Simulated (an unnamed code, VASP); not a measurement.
# AlCo: VASP beside the unnamed code, part 2 of 2

Aim: how closely do two programs agree when they are given the same cell, functional and k mesh? The cell is taken from a series of runs on this material, whose earlier steps may have relaxed, scaled, displaced or heated it; both programs get it as it stands.

VASP 6.6.1 and the unnamed code.

So far: Set-up; the unnamed code: zone-centre phonons, PBEsol.

## Step 3: VASP: zone-centre phonons, PBEsol

Level of this step: PBEsol, no spin polarisation; plane waves and PAW (Al, Co) (VASP).

The same cell, functional, mesh and smearing now go to VASP, with its own data sets.

Lines of VASP's logs that name or quote its potential files are left out.

Contents of INCAR:

```
SYSTEM = AlCo
PREC = Accurate
ENCUT = 600
EDIFF = 1E-08
NELM = 120
ISMEAR = 1
SIGMA = 0.2
LREAL = .FALSE.
ALGO = Normal
GGA = PS
NBANDS = 12
LASPH = .TRUE.
LORBIT = 11
LWAVE = .FALSE.
LCHARG = .FALSE.
ISIF = 2
IBRION = 8
GGA_COMPAT = .FALSE.
KPAR = 2
```

Contents of POSCAR:

```
AlCo
1.0
    2.7649913674     -0.0556707971      0.0000000000
   -0.0556707971      2.7649913674      0.0000000000
    0.0000000000      0.0000000000      2.8898681289
Al Co
1 1
Direct
    0.0000000000      0.0000000000      0.0000000000
    0.5000000000      0.5000000000      0.5000000000
```

Contents of KPOINTS:

```
Automatic mesh
0
Gamma
16 16 16
0 0 0
```

The projector-augmented-wave data sets are Al and Co (PBE family, release 64).

The run is started by

```sh
$ mpirun -np 2 vasp_std
```

Numbers of over 12 decimals in the logs are rounded to 6 here.

Log:

```text
[banner, memory and clock lines left out]
running    2 mpi-ranks, on    1 nodes
 distrk:  each k-point on    1 cores,    2 groups
 distr:  one band on    1 cores,    1 groups

 POSCAR found type information on POSCAR AlCo
 POSCAR found :  2 types and       2 ions
|                                                                             |
|               ----> ADVICE to this user running VASP <----                  |
|                                                                             |
|     You enforced a specific xc type in the INCAR file but a different       |
|     [... a line on the potential file left out ...]
|     I HOPE YOU KNOW WHAT YOU ARE DOING!                                     |
|                                                                             |

 LDA part: xc-table for (Slater+PW92), standard interpolation
 POSCAR, INCAR and KPOINTS ok, starting setup
 FFT: planning ... GRIDC
 FFT: planning ... GRID_SOFT
 FFT: planning ... GRID
 WAVECAR not read
 entering main loop
       N       E                     dE             d eps       ncg     rms          rms(c)
DAV:   1     0.393380312604E+02    0.39338E+02   -0.58730E+03 15912   0.120E+03
DAV:   2    -0.131712648204E+02   -0.52509E+02   -0.48423E+02 16160   0.192E+02
DAV:   3    -0.149334973006E+02   -0.17622E+01   -0.17454E+01 18932   0.414E+01
DAV:   4    -0.149612510709E+02   -0.27754E-01   -0.27743E-01 17900   0.465E+00
DAV:   5    -0.149621443070E+02   -0.89324E-03   -0.89321E-03 19376   0.917E-01    0.137E+01
DAV:   6    -0.176526522360E+02   -0.26905E+01   -0.66139E+01 17640   0.112E+02    0.175E+01
DAV:   7    -0.130925333273E+02    0.45601E+01   -0.30467E+01 17732   0.711E+01    0.194E+00
DAV:   8    -0.130599921951E+02    0.32541E-01   -0.20297E-01 17280   0.367E+00    0.116E+00
DAV:   9    -0.130453234729E+02    0.14669E-01   -0.23966E-02 21124   0.196E+00    0.306E-01
DAV:  10    -0.130448403050E+02    0.48317E-03   -0.46229E-04 18284   0.190E-01    0.149E-01
DAV:  11    -0.130448155034E+02    0.24802E-04   -0.29504E-05 19456   0.548E-02    0.136E-02
DAV:  12    -0.130448142783E+02    0.12251E-05   -0.28260E-06 19732   0.176E-02    0.558E-03
DAV:  13    -0.130448141819E+02    0.96361E-07   -0.13741E-07 22276   0.397E-03    0.140E-03
DAV:  14    -0.130448142099E+02   -0.28008E-07   -0.80497E-09 11284   0.699E-04    0.411E-04
DAV:  15    -0.130448142158E+02   -0.59025E-08   -0.12606E-09  9232   0.472E-04
   1 F= -.13044814E+02 E0= -.13044413E+02  d E =-.120277E-02
 Linear response reoptimize wavefunctions to high precision
DAV:   1    -0.130448142203E+02   -0.44704E-08   -0.17445E-10 10052   0.153E-04
DAV:   2    -0.130448142203E+02   -0.51159E-11   -0.38451E-11  8880   0.696E-05
 Linear response DOF=           4
 Linear response progress:
  Degree of freedom:   1/  4
       N       E                     dE             d eps       ncg     rms          rms(c)
RMM:   1    -0.585932274678E-02   -0.58593E-02   -0.77389E-05 62894   0.612E-01
RMM:   2    -0.553626851217E-02    0.32305E-03   -0.14881E-04 42682   0.219E-01    0.582E-02
RMM:   3    -0.552923249857E-02    0.70360E-05   -0.10111E-04 45765   0.784E-02    0.291E-02
RMM:   4    -0.560737262244E-02   -0.78140E-04   -0.39586E-05 45761   0.472E-02    0.578E-03
RMM:   5    -0.561523893975E-02   -0.78663E-05   -0.24903E-06 47083   0.117E-02    0.225E-03
RMM:   6    -0.561740131553E-02   -0.21624E-05   -0.11214E-07 47788   0.256E-03    0.584E-04
RMM:   7    -0.561722432730E-02    0.17699E-06   -0.13086E-08 46844   0.969E-04    0.513E-04
RMM:   8    -0.561720283631E-02    0.21491E-07   -0.10073E-09 44903   0.507E-04    0.308E-04
RMM:   9    -0.561742943911E-02   -0.22660E-06   -0.80496E-10 51067   0.163E-04    0.697E-05
RMM:  10    -0.561744788156E-02   -0.18442E-07   -0.39457E-12 50132   0.546E-05    0.461E-05
RMM:  11    -0.561746792871E-02   -0.20047E-07   -0.90473E-11 50106   0.218E-05    0.494E-06
RMM:  12    -0.561746745099E-02    0.47771E-09   -0.75331E-11 50874   0.102E-05    0.222E-06
 first order change of Fermi-energy   0.48922E-04
 force on displaced ion       1 direction 1 :  -8.327  -1.354   0.000
 Linear response progress:
  Degree of freedom:   2/  4
       N       E                     dE             d eps       ncg     rms          rms(c)
RMM:   1    -0.668275866553E-02   -0.66828E-02    0.37734E-03 35101   0.693E-01
RMM:   2    -0.634447287067E-02    0.33829E-03   -0.58292E-05 23492   0.261E-01    0.668E-02
RMM:   3    -0.632574125006E-02    0.18732E-04   -0.16889E-04 25557   0.995E-02    0.316E-02
RMM:   4    -0.641182432222E-02   -0.86083E-04   -0.53320E-05 25561   0.549E-02    0.659E-03
RMM:   5    -0.642072828238E-02   -0.89040E-05   -0.33810E-06 26148   0.139E-02    0.279E-03
RMM:   6    -0.642247715328E-02   -0.17489E-05   -0.28276E-07 23616   0.569E-03    0.183E-03
RMM:   7    -0.642285676594E-02   -0.37961E-06   -0.52432E-08 23623   0.306E-03    0.617E-04
RMM:   8    -0.642260698678E-02    0.24978E-06   -0.93521E-09 27943   0.829E-04    0.349E-04
RMM:   9    -0.642296742391E-02   -0.36044E-06   -0.11074E-09 27535   0.216E-04    0.173E-05
RMM:  10    -0.642291285009E-02    0.54574E-07   -0.95540E-11 28067   0.784E-05    0.229E-05
RMM:  11    -0.642293226961E-02   -0.19420E-07   -0.84553E-11 27910   0.294E-05    0.884E-06
RMM:  12    -0.642293256275E-02   -0.29313E-09   -0.72643E-11 28430   0.133E-05    0.369E-06
 first order change of Fermi-energy  -0.51131E-04
 force on displaced ion       1 direction 3 :   0.000   0.000  -8.604
 Linear response progress:
  Degree of freedom:   3/  4
       N       E                     dE             d eps       ncg     rms          rms(c)
RMM:   1    -0.167187279305E+00   -0.16719E+00   -0.10324E-01 41815   0.260E+00
RMM:   2    -0.167053978087E+00    0.13330E-03   -0.27383E-03 42389   0.540E-01    0.169E-01
RMM:   3    -0.166939328302E+00    0.11465E-03   -0.17811E-04 44462   0.113E-01    0.101E-01
RMM:   4    -0.167279212348E+00   -0.33988E-03   -0.24527E-04 47180   0.120E-01    0.762E-03
RMM:   5    -0.167250847517E+00    0.28365E-04   -0.58056E-06 49010   0.254E-02    0.571E-03
RMM:   6    -0.167232341086E+00    0.18506E-04   -0.30462E-07 44146   0.657E-03    0.433E-03
RMM:   7    -0.167198135510E+00    0.34206E-04   -0.16280E-07 40815   0.563E-03    0.431E-04
RMM:   8    -0.167191756346E+00    0.63792E-05   -0.51098E-08 50793   0.195E-03    0.398E-04
RMM:   9    -0.167194825762E+00   -0.30694E-05   -0.95223E-09 49019   0.753E-04    0.487E-05
RMM:  10    -0.167194710270E+00    0.11549E-06   -0.24890E-09 52637   0.219E-04    0.265E-05
RMM:  11    -0.167194709776E+00    0.49369E-09   -0.19782E-09 52224   0.747E-05    0.967E-06
 first order change of Fermi-energy   0.78254E-03
 force on displaced ion       2 direction 1 :  -8.332  -1.355   0.000
 Linear response progress:
  Degree of freedom:   4/  4
       N       E                     dE             d eps       ncg     rms          rms(c)
RMM:   1    -0.169204674328E+00   -0.16920E+00   -0.10701E-01 23522   0.259E+00
RMM:   2    -0.168586423944E+00    0.61825E-03   -0.26964E-03 23649   0.548E-01    0.168E-01
RMM:   3    -0.168562967868E+00    0.23456E-04   -0.18490E-04 24883   0.111E-01    0.996E-02
RMM:   4    -0.168985111171E+00   -0.42214E-03   -0.19938E-04 26490   0.106E-01    0.810E-03
RMM:   5    -0.168955402722E+00    0.29708E-04   -0.60463E-06 27162   0.256E-02    0.659E-03
RMM:   6    -0.168944630097E+00    0.10773E-04   -0.75807E-07 23832   0.107E-02    0.377E-03
RMM:   7    -0.168910147159E+00    0.34483E-04   -0.20827E-07 27541   0.407E-03    0.382E-04
RMM:   8    -0.168906575881E+00    0.35713E-05   -0.90013E-09 28453   0.890E-04    0.116E-04
RMM:   9    -0.168905826932E+00    0.74895E-06   -0.50797E-09 28572   0.238E-04    0.324E-05
RMM:  10    -0.168905739418E+00    0.87514E-07   -0.31887E-09 29163   0.932E-05    0.161E-05
RMM:  11    -0.168905765360E+00   -0.25943E-07   -0.33979E-09 27567   0.551E-05    0.157E-06
RMM:  12    -0.168905765039E+00    0.32127E-09   -0.33380E-09 29522   0.298E-05    0.119E-06
 first order change of Fermi-energy   0.39954E-02
 force on displaced ion       2 direction 3 :   0.000   0.000  -8.614
 Linear response finished
```

From OUTCAR (step 3):

```text
ion  position               nearest neighbor table
   1  0.000  0.000  0.000-   2 2.40   2 2.40   2 2.40   2 2.40   2 2.46   2 2.46   2 2.46   2 2.46

  LATTYP: Found a base centered orthorhombic cell.
 ALAT       =     3.8315578953
 B/A-ratio  =     1.0410957623
 C/A-ratio  =     0.7542279688

 Subroutine GETGRP returns: Found  8 space group operations
 (whereof  8 operations were pure point group operations)

The static configuration has the point symmetry D_2h.

 Found    657 irreducible k-points:

   k-points           NKPTS =    657   k-points in BZ     NKDIM =    657   number of bands    NBANDS=     12

   dimension x,y,z NGX =    24 NGY =   24 NGZ =   24
   dimension x,y,z NGXF=    48 NGYF=   48 NGZF=   48

   ENCUT  =  600.0 eV  44.10 Ry    6.64 a.u.   5.52  5.52  5.77*2*pi/ulx,y,z

   NELECT =      12.0000    total number of electrons

 k-points in reciprocal lattice and weights: Automatic mesh
   0.00000000  0.00000000  0.00000000       0.000
   0.06250000 -0.00000000  0.00000000       0.001
   0.12500000 -0.00000000  0.00000000       0.001
   0.18750000 -0.00000000  0.00000000       0.001
   0.25000000 -0.00000000  0.00000000       0.001
   0.31250000 -0.00000000  0.00000000       0.001
   0.37500000 -0.00000000  0.00000000       0.001
   0.43750000  0.00000000  0.00000000       0.001
   0.50000000 -0.00000000  0.00000000       0.000
[...]
-0.43750000  0.43750000  0.50000000       0.000
   0.50000000  0.50000000  0.50000000       0.000

 average (electrostatic) potential at core
       1 -68.2314       2 -77.0378

  Total        0.8636125      0.8636125      0.0111103      0.8498017      0.0000000      0.0000000
  in kB       62.6527298     62.6527298      0.8060251     61.6507952      0.0000000      0.0000000
  external PRESSURE =      42.0371615 kB  Pullay stress =       0.0000000 kB

  energy-cutoff  :      600.00
  volume of cell :       22.08
      direct lattice vectors                 reciprocal lattice vectors
     2.764991367 -0.055670797  0.000000000     0.361811455  0.007284772  0.000000000
    -0.055670797  2.764991367  0.000000000     0.007284772  0.361811455  0.000000000
     0.000000000  0.000000000  2.889868129     0.000000000  0.000000000  0.346036551

 POSITION                                       TOTAL-FORCE (eV/Angst)
 -----------------------------------------------------------------------------------
      0.00000      0.00000      0.00000         0.000000      0.000000      0.000000
      1.35466      1.35466      1.44493        -0.000000      0.000000      0.000000
 -----------------------------------------------------------------------------------
    total drift:                                0.000000      0.000000     -0.000000

 Eigenvectors and eigenvalues of the dynamical matrix
 ----------------------------------------------------

   1 f  =   11.307657 THz    71.048107 2PiTHz  377.182849 cm-1    46.764692 meV
             X         Y         Z           dx          dy          dz
      0.000000  0.000000  0.000000     0.585576    0.585576    0.000000
      1.354660  1.354660  1.444934    -0.396359   -0.396359   -0.000000

   2 f  =   10.661054 THz    66.985380 2PiTHz  355.614493 cm-1    44.090558 meV
             X         Y         Z           dx          dy          dz
      0.000000  0.000000  0.000000    -0.000000   -0.000000    0.828076
      1.354660  1.354660  1.444934     0.000000    0.000000   -0.560615

   3 f  =    9.596782 THz    60.298361 2PiTHz  320.114197 cm-1    39.689084 meV
             X         Y         Z           dx          dy          dz
      0.000000  0.000000  0.000000     0.585586   -0.585586   -0.000000
      1.354660  1.354660  1.444934    -0.396344    0.396344    0.000000

   4 f/i=    0.001349 THz     0.008479 2PiTHz    0.045011 cm-1     0.005581 meV
             X         Y         Z           dx          dy          dz
      0.000000  0.000000  0.000000    -0.396344    0.396344    0.000000
      1.354660  1.354660  1.444934    -0.585586    0.585586    0.000000

   5 f/i=    0.001886 THz     0.011848 2PiTHz    0.062900 cm-1     0.007799 meV
             X         Y         Z           dx          dy          dz
      0.000000  0.000000  0.000000     0.396359    0.396359    0.000000
      1.354660  1.354660  1.444934     0.585576    0.585576    0.000000

   6 f/i=    0.002789 THz     0.017527 2PiTHz    0.093046 cm-1     0.011536 meV
             X         Y         Z           dx          dy          dz
      0.000000  0.000000  0.000000    -0.000000   -0.000000    0.560615
      1.354660  1.354660  1.444934    -0.000000   -0.000000    0.828076

 ELASTIC MODULI CONTR FROM IONIC RELAXATION (kBar)
 Direction    XX          YY          ZZ          XY          YZ          ZX
 --------------------------------------------------------------------------------
 XX           0.0000      0.0000      0.0000      0.0000      0.0000      0.0000
 YY           0.0000      0.0000      0.0000      0.0000      0.0000      0.0000
 ZZ           0.0000      0.0000      0.0000      0.0000      0.0000      0.0000
 XY           0.0000      0.0000      0.0000      0.0000      0.0000      0.0000
 YZ           0.0000      0.0000      0.0000      0.0000      0.0000      0.0000
 ZX           0.0000      0.0000      0.0000      0.0000      0.0000      0.0000
 --------------------------------------------------------------------------------
```

## Step 4: Comparison

Known differences besides the potentials themselves: the data sets hold 20 valence electrons in the unnamed code (on its PAW soft_1 files) and 12 in VASP; the cutoff is 420 eV in the unnamed code and 600 eV in VASP; the unnamed code makes its cores anew for this functional, VASP keeps those of its PBE data sets. Total energies have different zeros and are not compared.

The two programs side by side:

```tsv
quantity	unnamed code	VASP	difference
optical mode 1 (cm⁻¹)	319.0	320.1	-0.36 %
optical mode 2 (cm⁻¹)	354.0	355.6	-0.44 %
optical mode 3 (cm⁻¹)	375.8	377.2	-0.37 %
```

Modes are paired by rising frequency, not by their patterns, so a pair may set unlike modes beside each other; they are those without the splitting of longitudinal modes.

## Step 5: Outcome

- r.m.s. difference of the optical zone-centre modes, each program's sorted by frequency (zone-centre phonons, PBEsol): 1.4 cm⁻¹

The r.m.s. difference of the optical zone-centre modes, each program's sorted by frequency is 1.4 cm⁻¹ (zone-centre phonons, PBEsol). The data sets hold unlike numbers of valence electrons (20 in the unnamed code and 12 in VASP), so part of the differences may come from the potentials. How closely two codes agree says nothing of how well the functional describes the real material.

[Lines on the potential files, build, host, timing and source positions are cut from VASP's logs without a mark.]

[Logs are printed without paths, hosts, clocks, repeated set-up lines and the standing remarks that a program may print on its own settings, such as how far it seeks lower states.]

[Hosts, paths, dates, database ids (printed as entryN), source tags and the programs' standing remarks are cut or masked in the printed files.]

[VASP runs that did not converge can be left out without a line of their own.]
